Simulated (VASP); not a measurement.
## AgI: optical spectrum

What does the band structure of AgI give for its optical response? The cell is of the zinc-blende type, one of the forms listed for this formula. The start is a cell from a database of measured crystal structures.

Program: VASP 6.6.1. Level of theory: PBE; plane waves and PAW (I, Ag), in the first sound run; inputs show where later runs differ. Results are calculated unless marked as measured.

The database entry behind the starting cell differs from later determinations by our own check (about 0.3 % short), so it need not match the best structure at ambient conditions.

### Step 1. The starting structure

The structure is cubic, space group F-43m (No. 216). The conventional cell has a = 6.473 Å, b = 6.473 Å, c = 6.473 Å, α = 90.00°, β = 90.00°, γ = 90.00°. Nearest to I lie 4 Ag at 2.80 Å. Nearest to Ag lie 4 I at 2.80 Å. Farther neighbours and most contacts between anions are not listed.

Coordinates:

```
I Ag
1.0
     0.00000    3.23650    3.23650
     3.23650    0.00000    3.23650
     3.23650    3.23650    0.00000
I Ag
1 1
Direct
  0.75000 0.75000 0.75000
  0.00000 0.00000 0.00000
```

### Step 2. Ground state

The ground state comes first.

File INCAR:

```
SYSTEM = AgI
PREC = Accurate
ENCUT = 400
EDIFF = 1E-07
NELM = 100
ISMEAR = 0
SIGMA = 0.05
LREAL = .FALSE.
ALGO = Normal
GGA = PE
NBANDS = 15
LASPH = .TRUE.
LORBIT = 11
LWAVE = .FALSE.
LCHARG = .FALSE.
KPAR = 4
```

File POSCAR:

```
AgI
1.0
    0.0000000000      3.2365000000      3.2365000000
    3.2365000000      0.0000000000      3.2365000000
    3.2365000000      3.2365000000      0.0000000000
I Ag
1 1
Direct
    0.7500000000      0.7500000000      0.7500000000
    0.0000000000      0.0000000000      0.0000000000
```

File KPOINTS:

```
Automatic mesh
0
Gamma
6 6 6
0 0 0
```

The projector-augmented-wave data sets are I and Ag (PBE family, release 64).

The run is started by

```bash
$ mpirun -np 4 vasp_std
```

The program printed:

```text
[banner, memory and clock lines left out]
running    4 mpi-ranks, on    1 nodes
 distrk:  each k-point on    1 cores,    4 groups
 distr:  one band on    1 cores,    1 groups

 POSCAR found type information on POSCAR I Ag
 POSCAR found :  2 types and       2 ions
 LDA part: xc-table for (Slater+PW92), standard interpolation
 POSCAR, INCAR and KPOINTS ok, starting setup
 FFT: planning ... GRIDC
 FFT: planning ... GRID_SOFT
 FFT: planning ... GRID
 WAVECAR not read
 entering main loop
       N       E                     dE             d eps       ncg     rms          rms(c)
DAV:   1     0.793982976386E+02    0.79398E+02   -0.68232E+03   496   0.817E+02
DAV:   2    -0.205146959999E+01   -0.81450E+02   -0.77584E+02   599   0.183E+02
DAV:   3    -0.480554061510E+01   -0.27541E+01   -0.27496E+01   578   0.352E+01
DAV:   4    -0.485005780718E+01   -0.44517E-01   -0.44515E-01   734   0.423E+00
DAV:   5    -0.485016969577E+01   -0.11189E-03   -0.11189E-03   620   0.202E-01    0.536E+00
DAV:   6    -0.476011346588E+01    0.90056E-01   -0.26811E-01   536   0.743E+00    0.402E+00
DAV:   7    -0.475912654089E+01    0.98692E-03   -0.45077E-02   536   0.129E+00    0.170E+00
DAV:   8    -0.475925279220E+01   -0.12625E-03   -0.23983E-03   606   0.449E-01    0.260E-01
DAV:   9    -0.475944706203E+01   -0.19427E-03   -0.40088E-04   536   0.233E-01    0.602E-02
DAV:  10    -0.475948813786E+01   -0.41076E-04   -0.25124E-05   600   0.507E-02    0.213E-02
DAV:  11    -0.475952561487E+01   -0.37477E-04   -0.53734E-05   529   0.522E-02    0.159E-02
DAV:  12    -0.475952505524E+01    0.55963E-06   -0.20290E-06   613   0.150E-02    0.115E-02
DAV:  13    -0.475952516848E+01   -0.11324E-06   -0.10379E-06   543   0.591E-03    0.167E-03
DAV:  14    -0.475952522550E+01   -0.57016E-07   -0.21587E-07   474   0.446E-03
   1 F= -.47595252E+01 E0= -.47595252E+01  d E =-.232930E-11
```

Run time: 3.4 s. Hardware: 4 MPI ranks of Intel Xeon 6975P-C (Granite Rapids), shared host; peak memory 0.62 GiB; 11 s of CPU time.

Lines that name or quote the potential files are left out of all logs, and their timing lines are given in words.

OUTCAR, selected parts (step 2):

```text
ion  position               nearest neighbor table
   1  0.750  0.750  0.750-   2 2.80   2 2.80   2 2.80   2 2.80
   2  0.000  0.000  0.000-   1 2.80   1 2.80   1 2.80   1 2.80

  LATTYP: Found a face centered cubic cell.
 ALAT       =     6.4730000000

 Subroutine GETGRP returns: Found 24 space group operations
 (whereof 24 operations were pure point group operations)

The static configuration has the point symmetry T_d .

 Found     16 irreducible k-points:

   k-points           NKPTS =     16   k-points in BZ     NKDIM =     16   number of bands    NBANDS=     15

   dimension x,y,z NGX =    30 NGY =   30 NGZ =   30
   dimension x,y,z NGXF=    60 NGYF=   60 NGZF=   60

   ENCUT  =  400.0 eV  29.40 Ry    5.42 a.u.   7.46  7.46  7.46*2*pi/ulx,y,z

   NELECT =      18.0000    total number of electrons

 k-points in reciprocal lattice and weights: Automatic mesh
   0.00000000  0.00000000  0.00000000       0.005
   0.16666667  0.00000000  0.00000000       0.037
   0.33333333  0.00000000  0.00000000       0.037
   0.50000000  0.00000000  0.00000000       0.019
   0.16666667  0.16666667  0.00000000       0.028
   0.33333333  0.16666667  0.00000000       0.111
   0.50000000  0.16666667  0.00000000       0.111
  -0.33333333  0.16666667  0.00000000       0.111
  -0.16666667  0.16666667  0.00000000       0.056
[...]
-0.33333333  0.33333333  0.16666667       0.111
  -0.33333333  0.50000000  0.16666667       0.056

 average (electrostatic) potential at core
       1 -92.6284       2 -74.5928

 E-fermi :   3.4641

 k-point     1 :       0.0000    0.0000    0.0000
  band No.  band energies     occupation
    ...
      5       0.1286      2.00000
      6       0.1286      2.00000
      7       3.2465      2.00000
      8       3.2465      2.00000
      9       3.2465      2.00000
     10       4.5879      0.00000
     11       8.9781      0.00000
     12       8.9781      0.00000
     13       8.9781      0.00000
     14      12.1872      0.00000
    ...

 k-point     2 :       0.1667    0.0000    0.0000
  band No.  band energies     occupation
    ...
      5       0.1234      2.00000
      6       0.1234      2.00000
      7       2.2026      2.00000
      8       3.0562      2.00000
      9       3.0562      2.00000
     10       5.4788      0.00000
     11       8.7364      0.00000
     12       9.2584      0.00000
     13       9.2584      0.00000
     14      12.5365      0.00000
    ...

 k-point     3 :       0.3333    0.0000    0.0000
  band No.  band energies     occupation
    ...
      5       0.1364      2.00000
      6       0.1364      2.00000
      7       0.9015      2.00000
      8       2.6923      2.00000
      9       2.6923      2.00000
     10       5.9923      0.00000
     11       9.4996      0.00000
     12       9.4996      0.00000
     13       9.5502      0.00000
     14      12.3941      0.00000
    ...

  Total        0.8740621      0.8740621      0.8740621     -0.0000000     -0.0000000     -0.0000000
  in kB       20.6536132     20.6536132     20.6536132     -0.0000000     -0.0000000     -0.0000000
  external PRESSURE =      20.6536132 kB  Pullay stress =       0.0000000 kB

  energy-cutoff  :      400.00
  volume of cell :       67.80
      direct lattice vectors                 reciprocal lattice vectors
     0.000000000  3.236500000  3.236500000    -0.154487873  0.154487873  0.154487873
     3.236500000  0.000000000  3.236500000     0.154487873 -0.154487873  0.154487873
     3.236500000  3.236500000  0.000000000     0.154487873  0.154487873 -0.154487873

 POSITION                                       TOTAL-FORCE (eV/Angst)
 -----------------------------------------------------------------------------------
      4.85475      4.85475      4.85475         0.000000      0.000000      0.000000
      0.00000      0.00000      0.00000        -0.000000     -0.000000     -0.000000
 -----------------------------------------------------------------------------------
    total drift:                               -0.000000     -0.000000     -0.000000

  FREE ENERGIE OF THE ION-ELECTRON SYSTEM (eV)
  ---------------------------------------------------
  free  energy   TOTEN  =        -4.7595252255 eV

  energy  without entropy=       -4.7595252255  energy(sigma->0) =       -4.75952523

 total charge
# of ion       s       p       d       tot
------------------------------------------
    1        1.498   2.764   0.036   4.298
    2        0.309   0.231   9.295   9.835
--------------------------------------------------
tot          1.807   2.995   9.332  14.134

[... 3 further parts left out ...]
```

The gap is read on the k-mesh alone, so it is an upper bound where the band edges lie off the mesh.

This step gave:

```
free energy (TOTEN)            : -4.760 eV
Fermi energy                   : 3.464 eV
pressure                       : 2.065 GPa
gap on the k-mesh              : 1.341 eV
least direct gap on the k-mesh : 1.341 eV
```

The cell has a gap of 1.34 eV on this mesh and a pressure of +2.1 GPa, which holds the misfit of the given cell and coordinates with this functional, and any error of cutoff, mesh and data sets. Spin-orbit coupling is left out, which can shift or reorder these edges.

### Step 3. Spectrum

LOPTICS sums the direct transitions; the mesh is finer and NBANDS larger than for the ground state.

Edit INCAR of step 2 so:

```diff
@@ -10,5 +10,4 @@
 GGA = PE
-NBANDS = 15
+NBANDS = 40
 LASPH = .TRUE.
-LORBIT = 11
 LWAVE = .FALSE.
@@ -16 +15,4 @@
 KPAR = 4
+LOPTICS = .TRUE.
+NEDOS = 2000
+CSHIFT = 0.1
```

POSCAR is that of step 2.

File KPOINTS:

```
Automatic mesh
0
Gamma
9 9 9
0 0 0
```

The run is started by

```bash
$ mpirun -np 4 vasp_std
```

The program printed:

```text
[... set-up lines as in an earlier step ...]
 entering main loop
       N       E                     dE             d eps       ncg     rms          rms(c)
DAV:   1     0.103870111313E+03    0.10387E+03   -0.54721E+03  2824   0.306E+02
DAV:   2    -0.209364924535E+00   -0.10408E+03   -0.90084E+02  3408   0.103E+02
DAV:   3    -0.480920204299E+01   -0.45998E+01   -0.45535E+01  3496   0.224E+01
DAV:   4    -0.485034152102E+01   -0.41139E-01   -0.41128E-01  3304   0.210E+00
DAV:   5    -0.485115841897E+01   -0.81690E-03   -0.81688E-03  3496   0.291E-01    0.536E+00
DAV:   6    -0.476317941302E+01    0.87979E-01   -0.76151E-02  3336   0.279E+00    0.388E+00
DAV:   7    -0.476028977543E+01    0.28896E-02   -0.10846E-02  3576   0.324E-01    0.178E+00
DAV:   8    -0.476038265128E+01   -0.92876E-04   -0.15406E-03  3360   0.131E-01    0.902E-02
DAV:   9    -0.476051620816E+01   -0.13356E-03   -0.10664E-04  3456   0.408E-02    0.396E-02
DAV:  10    -0.476057067153E+01   -0.54463E-04   -0.23847E-05  3360   0.192E-02    0.147E-02
DAV:  11    -0.476058122628E+01   -0.10555E-04   -0.66890E-06  3376   0.813E-03    0.852E-03
DAV:  12    -0.476058366640E+01   -0.24401E-05   -0.14378E-06  3352   0.429E-03    0.282E-03
DAV:  13    -0.476058375869E+01   -0.92286E-07   -0.29698E-07  3384   0.170E-03
   1 F= -.47605838E+01 E0= -.47605838E+01  d E =-.261804E-11
 optical routines
 imaginary and real dielectric function
 recalculating local potential from charge density
 direction            1
 direction            2
 direction            3
```

The job ended after 9.6 s (4 MPI ranks; peak memory 0.9 GiB; 36 s of CPU time).

From OUTCAR (step 3):

```text
The static configuration has the point symmetry T_d .

 Found     35 irreducible k-points:

   k-points           NKPTS =     35   k-points in BZ     NKDIM =     35   number of bands    NBANDS=     40

   NELECT =      18.0000    total number of electrons

 E-fermi :   3.4552

 k-point     1 :       0.0000    0.0000    0.0000
  band No.  band energies     occupation
    ...
      5       0.1282      2.00000
      6       0.1282      2.00000
      7       3.2454      2.00000
      8       3.2454      2.00000
      9       3.2454      2.00000
     10       4.5872      0.00000
     11       8.9776      0.00000
     12       8.9776      0.00000
     13       8.9776      0.00000
     14      12.1863      0.00000
    ...

 k-point     2 :       0.1111    0.0000    0.0000
  band No.  band energies     occupation
    ...
      5       0.1250      2.00000
      6       0.1250      2.00000
      7       2.6619      2.00000
      8       3.1553      2.00000
      9       3.1553      2.00000
     10       5.1160      0.00000
     11       8.7940      0.00000
     12       9.1190      0.00000
     13       9.1190      0.00000
     14      12.7444      0.00000
    ...

  Total        0.8694644      0.8694644      0.8694644      0.0000000      0.0000000      0.0000000
  in kB       20.5449729     20.5449729     20.5449729      0.0000000      0.0000000      0.0000000
  external PRESSURE =      20.5449729 kB  Pullay stress =       0.0000000 kB

 POSITION                                       TOTAL-FORCE (eV/Angst)
 -----------------------------------------------------------------------------------
      4.85475      4.85475      4.85475        -0.000000     -0.000000     -0.000000
      0.00000      0.00000      0.00000         0.000000      0.000000      0.000000
 -----------------------------------------------------------------------------------
    total drift:                               -0.000000     -0.000000     -0.000000

  FREE ENERGIE OF THE ION-ELECTRON SYSTEM (eV)
  ---------------------------------------------------
  free  energy   TOTEN  =        -4.7605837587 eV

  energy  without entropy=       -4.7605837587  energy(sigma->0) =       -4.76058376

 plasma frequency squared (from intraband transitions) (eV^2)
  --------------------------------------------------------------------------------------
       0.000       0.000       0.000
       0.000       0.000       0.000
       0.000       0.000       0.000

[... 6 parts as in an earlier step ...]

[... 6 further parts left out ...]
```

These are independent-particle spectra without excitons or local fields, and fine structure depends on the mesh and on CSHIFT.

Numbers from this step:

| Property | Result |
| --- | --- |
| free energy (TOTEN) | -4.761 eV |
| Fermi energy | 3.455 eV |
| pressure | 2.054 GPa |
| gap on the k-mesh | 1.342 eV |
| least direct gap on the k-mesh | 1.342 eV |

The imaginary dielectric function, xx has structure finer than the step of the table below, so its rows give means over 0.5 eV, whole bins alone (the curve runs from 0 to 25.0 eV). Peaks (eV: height): 3.31: 3.68, 3.82: 4.77, 5.49: 9.15, 6.62: 8.87, 7.76: 6.25.

Absorption under the direct gap is the tail of the CSHIFT broadening, and fine structure depends on the mesh. Table of imaginary dielectric function, xx by photon energy; means over each step:

| photon energy (eV) | imaginary dielectric function, xx |
| --- | --- |
| 0.5 | 0.0358 |
| 1.0 | 0.189 |
| 1.5 | 0.570 |
| 2.0 | 1.30 |
| 2.5 | 1.36 |
| 3.0 | 2.18 |
| 3.5 | 2.97 |
| 4.0 | 3.93 |
| 4.5 | 3.12 |
| 5.0 | 4.25 |
| 5.5 | 7.59 |
| 6.0 | 6.21 |
| 6.5 | 7.70 |
| 7.0 | 7.24 |
| 7.5 | 5.75 |
| 8.0 | 4.72 |
| 8.5 | 3.11 |
| 9.0 | 2.16 |
| 9.5 | 2.66 |
| 10.0 | 1.97 |
| 10.5 | 1.93 |
| 11.0 | 1.38 |
| 11.5 | 1.09 |
| 12.0 | 1.05 |
| 12.5 | 0.937 |
| 13.0 | 0.823 |
| 13.5 | 0.926 |
| 14.0 | 0.911 |
| 14.5 | 1.07 |
| 15.0 | 1.14 |
| 15.5 | 0.811 |
| 16.0 | 0.774 |
| 16.5 | 0.768 |
| 17.0 | 0.583 |
| 17.5 | 0.597 |
| 18.0 | 0.464 |
| 18.5 | 0.492 |
| 19.0 | 0.532 |
| 19.5 | 0.433 |
| 20.0 | 0.459 |
| 20.5 | 0.398 |
| 21.0 | 0.409 |
| 21.5 | 0.337 |
| 22.0 | 0.332 |
| 22.5 | 0.260 |
| 23.0 | 0.307 |
| 23.5 | 0.277 |
| 24.0 | 0.272 |
| 24.5 | 0.278 |

The real dielectric function, xx by photon energy:

| photon energy (eV) | real dielectric function, xx |
| --- | --- |
| 0 | 5.64 |
| 1 | 6.05 |
| 2 | 5.85 |
| 3 | 6.90 |
| 4 | 4.91 |
| 5 | 6.18 |
| 6 | 3.26 |
| 7 | -1.24 |
| 8 | -2.38 |
| 9 | -0.886 |
| 10 | -0.778 |
| 11 | -0.640 |
| 12 | -0.253 |
| 13 | 0.0431 |
| 14 | 0.289 |
| 15 | 0.0849 |
| 16 | 0.199 |
| 17 | 0.184 |
| 18 | 0.253 |
| 19 | 0.274 |
| 20 | 0.368 |
| 21 | 0.371 |
| 22 | 0.445 |
| 23 | 0.523 |
| 24 | 0.573 |

(Continued in part 2 of 3.)

[Lines on the potential files, build, host, timing and source positions are cut from VASP's logs without a mark.]

[Logs are printed without paths, hosts, clocks, repeated set-up lines and the standing remarks that a program may print on its own settings, such as how far it seeks lower states.]

[Hosts, paths, dates, database ids (printed as entryN), source tags and the programs' standing remarks are cut or masked in the printed files.]
